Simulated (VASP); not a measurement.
# ZrAg2 (C2/m) in VASP: single point with PBEsol

Aim: the single point of ZrAg2 with PBEsol.

All numbers are computed with VASP 6.6.1; they aren't measurements. Logs are shortened: lines on timing, memory, paths and dates and some standing lists are left out, and cuts for length are marked.

**1. The cell of the first run**

Symmetry: C2/m, No. 12, monoclinic system. Conventional cell: a = 9.385 Å, b = 3.512 Å, c = 3.512 Å, α = 90.00°, β = 108.50°, γ = 90.00°. Zr (site symmetry 2/m) has 10 Ag at 2.86 to 2.98 Å and 4 Zr at 3.51 Å within 3.8 Å. Ag (site symmetry m) has 9 Ag at 2.79 to 3.51 Å and 5 Zr at 2.86 to 2.98 Å within 3.7 Å.

**2. Single point, PBEsol (shear of c along a, cell held: +6.0 %, then relaxed in part)**

INCAR reads:

```
PREC = Accurate
ENCUT = 520
EDIFF = 1E-6
ISMEAR = 0
SIGMA = 0.1
LREAL = False
LASPH = True
NELM = 60
ALGO = Fast
ISIF = 2
LWAVE = False
LCHARG = True
GGA = PS
LELF = True
LVHAR = True
NBANDS = 43
```

KPOINTS reads:

```
Automatic mesh
0
Gamma
  10 10 4
```

POSCAR reads:

```
ZrAg2
1.0
    3.5117110299      0.0000000000      0.0000000000
    0.0000000000      3.5117110299      0.0000000000
    0.5340186679      0.0000000000      8.9003111316
Zr Ag
2 4
Direct
    0.0000000000      0.0000000000      0.0000000000
    0.5000000000      0.5000000000      0.5000000000
    0.5004656151      0.5000000000      0.1722354407
   -0.0004656151      0.0000000000      0.3277645593
    0.0004656151      0.0000000000      0.6722354407
    0.4995343849      0.5000000000      0.8277645593
```

Potentials or basis: VASP PAW PBE potentials, release 64 (Zr_sv, Ag).

Command:

```sh
$ cat potpaw_PBE.64/Zr_sv/POTCAR potpaw_PBE.64/Ag/POTCAR > POTCAR
$ mpirun -np 1 vasp_std > vasp.out
```

OUTCAR:

```text
PREC = Accurate
   ENCUT = 520
   EDIFF = 1E-6
   ISMEAR = 0
   LREAL = False
   LASPH = True
   NELM = 60
   ISIF = 2
   GGA = PS

 ion  position               nearest neighbor table
   1  0.000  0.000  0.000-   3 2.86   6 2.86   3 2.86   6 2.86   5 2.92   4 2.92   3 2.98   3 2.98
                             6 2.98   6 2.98
   2  0.500  0.500  0.500-   4 2.86   5 2.86   4 2.86   5 2.86   3 2.92   6 2.92   5 2.98   5 2.98
                             4 2.98   4 2.98
   3  0.500  0.500  0.172-   4 2.79   4 2.79   1 2.86   1 2.86   4 2.89   4 2.89   2 2.92   1 2.98
                             1 2.98   6 3.07
   4  1.000  0.000  0.328-   3 2.79   3 2.79   2 2.86   2 2.86   3 2.89   3 2.89   1 2.92   2 2.98
                             2 2.98   5 3.07
   5  0.000  0.000  0.672-   6 2.79   6 2.79   2 2.86   2 2.86   6 2.89   6 2.89   1 2.92   2 2.98
                             2 2.98   4 3.07
   6  0.500  0.500  0.828-   5 2.79   5 2.79   1 2.86   1 2.86   5 2.89   5 2.89   2 2.92   1 2.98
                             1 2.98   3 3.07

  LATTYP: Found a simple monoclinic cell.
 ALAT       =     3.5117110299
 B/A-ratio  =     1.0000000000
 C/A-ratio  =     2.5390236335
 COS(beta)  =    -0.0598922907

  Lattice vectors:

 A1 = (   3.5117110299,   0.0000000000,   0.0000000000)
 A2 = (   0.0000000000,  -3.5117110299,   0.0000000000)
 A3 = (  -0.5340186679,   0.0000000000,  -8.9003111316)

Analysis of symmetry for initial positions (statically):
=====================================================================
 Subroutine PRICEL returns following result:

  LATTYP: Found a base centered monoclinic cell.
 ALAT       =     9.3852112412
 B/A-ratio  =     0.3741749588
 C/A-ratio  =     0.3741749588
 COS(beta)  =    -0.3172749430

  Lattice vectors:

 A1 = (  -1.4888461810,   1.7558555149,   4.4501555658)
 A2 = (  -1.4888461810,  -1.7558555149,   4.4501555658)
 A3 = (   3.5117110299,   0.0000000000,  -0.0000000000)

   2 primitive cells build up your supercell.

 Routine SETGRP: Setting up the symmetry group for a
 simple monoclinic supercell.

 Subroutine GETGRP returns: Found  4 space group operations
 (whereof  4 operations were pure point group operations)
 out of a pool of  4 trial point group operations.

The static configuration has the point symmetry C_2h.

Analysis of symmetry for dynamics (positions and initial velocities):
=====================================================================
 Subroutine PRICEL returns following result:

  LATTYP: Found a base centered monoclinic cell.
 ALAT       =     9.3852112412
 B/A-ratio  =     0.3741749588
 C/A-ratio  =     0.3741749588
 COS(beta)  =    -0.3172749430

  Lattice vectors:

 A1 = (  -1.4888461810,   1.7558555149,   4.4501555658)
 A2 = (  -1.4888461810,  -1.7558555149,   4.4501555658)
 A3 = (   3.5117110299,   0.0000000000,  -0.0000000000)

   2 primitive cells build up your supercell.

 Routine SETGRP: Setting up the symmetry group for a
 simple monoclinic supercell.

 Subroutine GETGRP returns: Found  4 space group operations
 (whereof  4 operations were pure point group operations)
 out of a pool of  4 trial point group operations.

The dynamic configuration has the point symmetry C_2h.

 Subroutine INISYM returns: Found  4 space group operations
 (whereof  4 operations are pure point group operations),
 and found     2 'primitive' translations

----------------------------------------------------------------------------------------

                                     Primitive cell

  volume of cell :      54.8798

  direct lattice vectors                    reciprocal lattice vectors
    -1.488846181  1.755855515  4.450155566     0.000000000  0.284761471  0.112355623
    -1.488846181 -1.755855515  4.450155566     0.000000000 -0.284761471  0.112355623
     3.511711030  0.000000000 -0.000000000     0.284761471  0.000000000  0.095269934

  length of vectors
     5.010346904  5.010346904  3.511711030     0.306125598  0.306125598  0.300275633

  position of ions in fractional coordinates (direct lattice)
     0.000000000  0.000000000  0.000000000
     0.672235441  0.672235441  0.672701056
     0.327764559  0.327764559  0.327298944

  ion indices of the primitive-cell ions
   primitive index   ion index
                 1           1
                 2           5
                 3           4

----------------------------------------------------------------------------------------

 KPOINTS: Automatic mesh

Automatic generation of k-mesh.
 Grid dimensions read from file:
 generate k-points for:   10   10    4

 Generating k-lattice:

  Cartesian coordinates                     Fractional coordinates (reciprocal lattice)
     0.028476147  0.000000000 -0.001708569     0.100000000  0.000000000 -0.000000000
     0.000000000  0.028476147  0.000000000     0.000000000  0.100000000  0.000000000
     0.000000000  0.000000000  0.028088906     0.000000000  0.000000000  0.250000000

  Length of vectors
     0.028527358  0.028476147  0.028088906

  Shift w.r.t. Gamma in fractional coordinates (k-lattice)
     0.000000000  0.000000000  0.000000000

 Subroutine IBZKPT returns following result:
 ===========================================

 Found    132 irreducible k-points:

 Following reciprocal coordinates:
            Coordinates               Weight
  0.000000  0.000000  0.000000      1.000000
  0.100000  0.000000 -0.000000      2.000000
  0.200000  0.000000 -0.000000      2.000000
  0.300000  0.000000  0.000000      2.000000
  0.400000  0.000000 -0.000000      2.000000
  0.500000  0.000000 -0.000000      1.000000
[... 16 lines left out ...]
  0.400000  0.300000 -0.000000      4.000000
  0.500000  0.300000 -0.000000      2.000000
 [... further k-points ...]
   k-points           NKPTS =    132   k-points in BZ     NKDIM =    132   number of bands    NBANDS=     43
   number of dos      NEDOS =    301   number of ions     NIONS =      6
   total plane-waves  NPLWV =  54880
   dimension x,y,z NGX =    28 NGY =   28 NGZ =   70
   dimension x,y,z NGXF=    56 NGYF=   56 NGZF=  140
   ions per type =               2   4
   NGX,Y,Z   is equivalent  to a cutoff of  13.26, 13.26, 13.05 a.u.
   NGXF,Y,Z  is equivalent  to a cutoff of  26.51, 26.51, 26.10 a.u.
 SYSTEM =  unknown system
   PREC   = accura    normal or accurate (medium, high low for compatibility)
   ISTART =      0    job   : 0-new  1-cont  2-samecut
   ICHARG =      2    charge: 1-file 2-atom 10-const
   ISPIN  =      1    spin polarized calculation?
   LNONCOLLINEAR =      F non collinear calculations
   LSORBIT =      F    spin-orbit coupling
   LASPH  =      T    aspherical Exc in radial PAW
   ENCUT  =  520.0 eV  38.22 Ry    6.18 a.u.   6.53  6.53 16.58*2*pi/ulx,y,z
   NELM   =     60;   NELMIN=  2; NELMDL= -5     # of ELM steps
   EDIFF  = 0.1E-05   stopping-criterion for ELM
   LREAL  =      F    real-space projection
[... 7 lines left out ...]
   TEBEG  =    0.0;   TEEND  =   0.0 temperature during run
   PSTRESS=    0.0 pullay stress
   NELECT =      68.0000    total number of electrons
   NUPDOWN=      -1.0000    fix difference up-down
   EMIN   =  10.00;   EMAX   =-10.00  energy-range for DOS
   EFERMI =   0.00;   METHOD = LEGACY
   ISMEAR =     0;   SIGMA  =   0.10  broadening in eV -4-tet -1-fermi 0-gaus
   EFERMI_NEDOS =   21; number of points for ismear=-14 and -15
   IALGO  =     68    algorithm
   IMIX   =      4    mixing-type and parameters
     AMIX     =   0.40;   BMIX     =  1.00
     AMIX_MAG =   1.60;   BMIX_MAG =  1.00
  volume/ion in A,a.u.               =      18.29       123.45
  Fermi-wavevector in a.u.,A,eV,Ry     =   1.395608  2.637317 26.500376  1.947723
  Thomas-Fermi vector in A             =   2.519044
   LORBIT       =      0    0 simple, 1 ext, 2 COOP (PROOUT), +10 PAW based schemes
   GGA     = PS    functional components
   LHFCALC =     F    Hartree Fock is set to
   AEXX    =    0.0000 exact exchange contribution
   IVDW    =     0    specifies the selected vdW correction
   LEPSILON=     F    determine dielectric tensor
   LRPA    =     F    only Hartree local field effects (RPA)
 non-spin polarized calculation
 RMM-DIIS sequential band-by-band and
 Gauss-broadening in eV      SIGMA  =   0.10
  energy-cutoff  :      520.00
  volume of cell :      109.76
 maximum number of plane-waves:      2995
 NGX is ok and might be reduce to    28
   NGX = 13   NGY = 13   NGZ = 33

 number of electron      67.9999993 magnetization

 Free energy of the ion-electron system (eV)
  ---------------------------------------------------
  ext. energy  EPLUGINS =         0.00000000
  ---------------------------------------------------
  free energy    TOTEN  =       -31.90459136 eV

  energy without entropy =      -31.88915743  energy(sigma->0) =      -31.89687439

 E-fermi :   9.5256     XC(G=0): -12.1869

 val. band max:        9.5227470563   @ k =  -0.2000   0.0000   0.2500
 cond. band min:       9.5264087850   @ k =  -0.2000   0.2000   0.2500
 fundamental gap:      0.0036617287
 Fermi energy:         9.5256409666

 k-point     1 :       0.0000    0.0000    0.0000
  band No.  band energies     occupation
      1     -39.8298      2.00000
      2     -39.8290      2.00000
      3     -18.0142      2.00000
      4     -18.0011      2.00000
      5     -17.7353      2.00000
      6     -17.7337      2.00000
[... 35 lines left out ...]
     42      12.3439      0.00000
     43      14.5332      0.00000

 k-point     2 :       0.1000    0.0000   -0.0000
  band No.  band energies     occupation
      1     -39.8283      2.00000
      2     -39.8275      2.00000
      3     -18.0112      2.00000
      4     -17.9988      2.00000
      5     -17.7515      2.00000
      6     -17.7498      2.00000
[... 35 lines left out ...]
     42      12.2684      0.00000
     43      13.9977      0.00000

 k-point     3 :       0.2000    0.0000   -0.0000
  band No.  band energies     occupation
      1     -39.8244      2.00000
      2     -39.8238      2.00000
      3     -18.0034      2.00000
      4     -17.9931      2.00000
      5     -17.8084      2.00000
      6     -17.8067      2.00000
[... 919 lines left out ...]
      6     -17.9133      2.00000
[... 35 lines left out ...]
     42      12.8564      0.00000
     43      13.1598      0.00000

 k-point    24 :       0.5000    0.3000   -0.0000
  band No.  band energies     occupation
      1     -39.8046      2.00000
      2     -39.8046      2.00000
      3     -17.9718      2.00000
      4     -17.9718      2.00000
      5     -17.9323      2.00000
      6     -17.9323      2.00000
[... 35 lines left out ...]
     42      12.8370      0.00000
     43      13.8567      0.00000

 [... further k-points ...]

------------------------ aborting loop because EDIFF is reached ----------------------------------------

  FORCE on cell =-STRESS in cart. coord.  units (eV):
  Direction    XX          YY          ZZ          XY          YZ          ZX
  --------------------------------------------------------------------------------------
  -------------------------------------------------------------------------------------
  Total       -0.0962205      0.2806298      0.1150274      0.0000000      0.0000000     -2.5528433
  in kB       -1.4045450      4.0963935      1.6790716      0.0000000      0.0000000    -37.2642176
  external PRESSURE =       1.4569734 kB  Pullay stress =       0.0000000 kB

 VOLUME and BASIS-vectors are now :
 -----------------------------------------------------------------------------
  energy-cutoff  :      520.00
  volume of cell :      109.76
      direct lattice vectors                 reciprocal lattice vectors
     3.511711030  0.000000000  0.000000000     0.284761471  0.000000000 -0.017085688
     0.000000000  3.511711030  0.000000000     0.000000000  0.284761471  0.000000000
     0.534018668  0.000000000  8.900311132     0.000000000  0.000000000  0.112355623

 POSITION                                       TOTAL-FORCE (eV/Angst)
 -----------------------------------------------------------------------------------
      0.00000      0.00000      0.00000        -0.000000     -0.000000      0.000000
      2.02286      1.75586      4.45016        -0.000000     -0.000000      0.000000
      1.84947      1.75586      1.53295        -0.000384      0.000000      0.012062
      3.68511      0.00000      2.91721         0.000384     -0.000000     -0.012062
      0.36062      0.00000      5.98310        -0.000384      0.000000      0.012062
      2.19626      1.75586      7.36736         0.000384     -0.000000     -0.012062
 -----------------------------------------------------------------------------------
    total drift:                                0.000000     -0.000000      0.000000

  FREE ENERGIE OF THE ION-ELECTRON SYSTEM (eV)
  ---------------------------------------------------
  free  energy   TOTEN  =       -31.9045913556 eV

  energy  without entropy=      -31.8891574261  energy(sigma->0) =      -31.89687439
```

Wall time 8.7 min (1 thread of Intel Xeon 6975P-C (Granite Rapids), shared host); peak memory 0.59 GiB.

What came out:

- Free energy: -31.9046 eV
- Pressure: 0.1 GPa
- Largest force: 0.012 eV/Å
- Band gap on the k mesh: zero (bands 34 and 35 overlap by 0.16 eV)

Forces on the atoms (eV/Å):
```
Zr   0.000  0.000  0.000
Zr   0.000  0.000  0.000
Ag   0.000  0.000  0.012
Ag   0.000  0.000 -0.012
Ag   0.000  0.000  0.012
Ag   0.000  0.000 -0.012
```

Caveat: the cell differs from its parent crystal (shear of c along a, cell held: +6.0 %, then relaxed in part); the PAW data sets were made with another functional, which shifts forces and pressure a little.
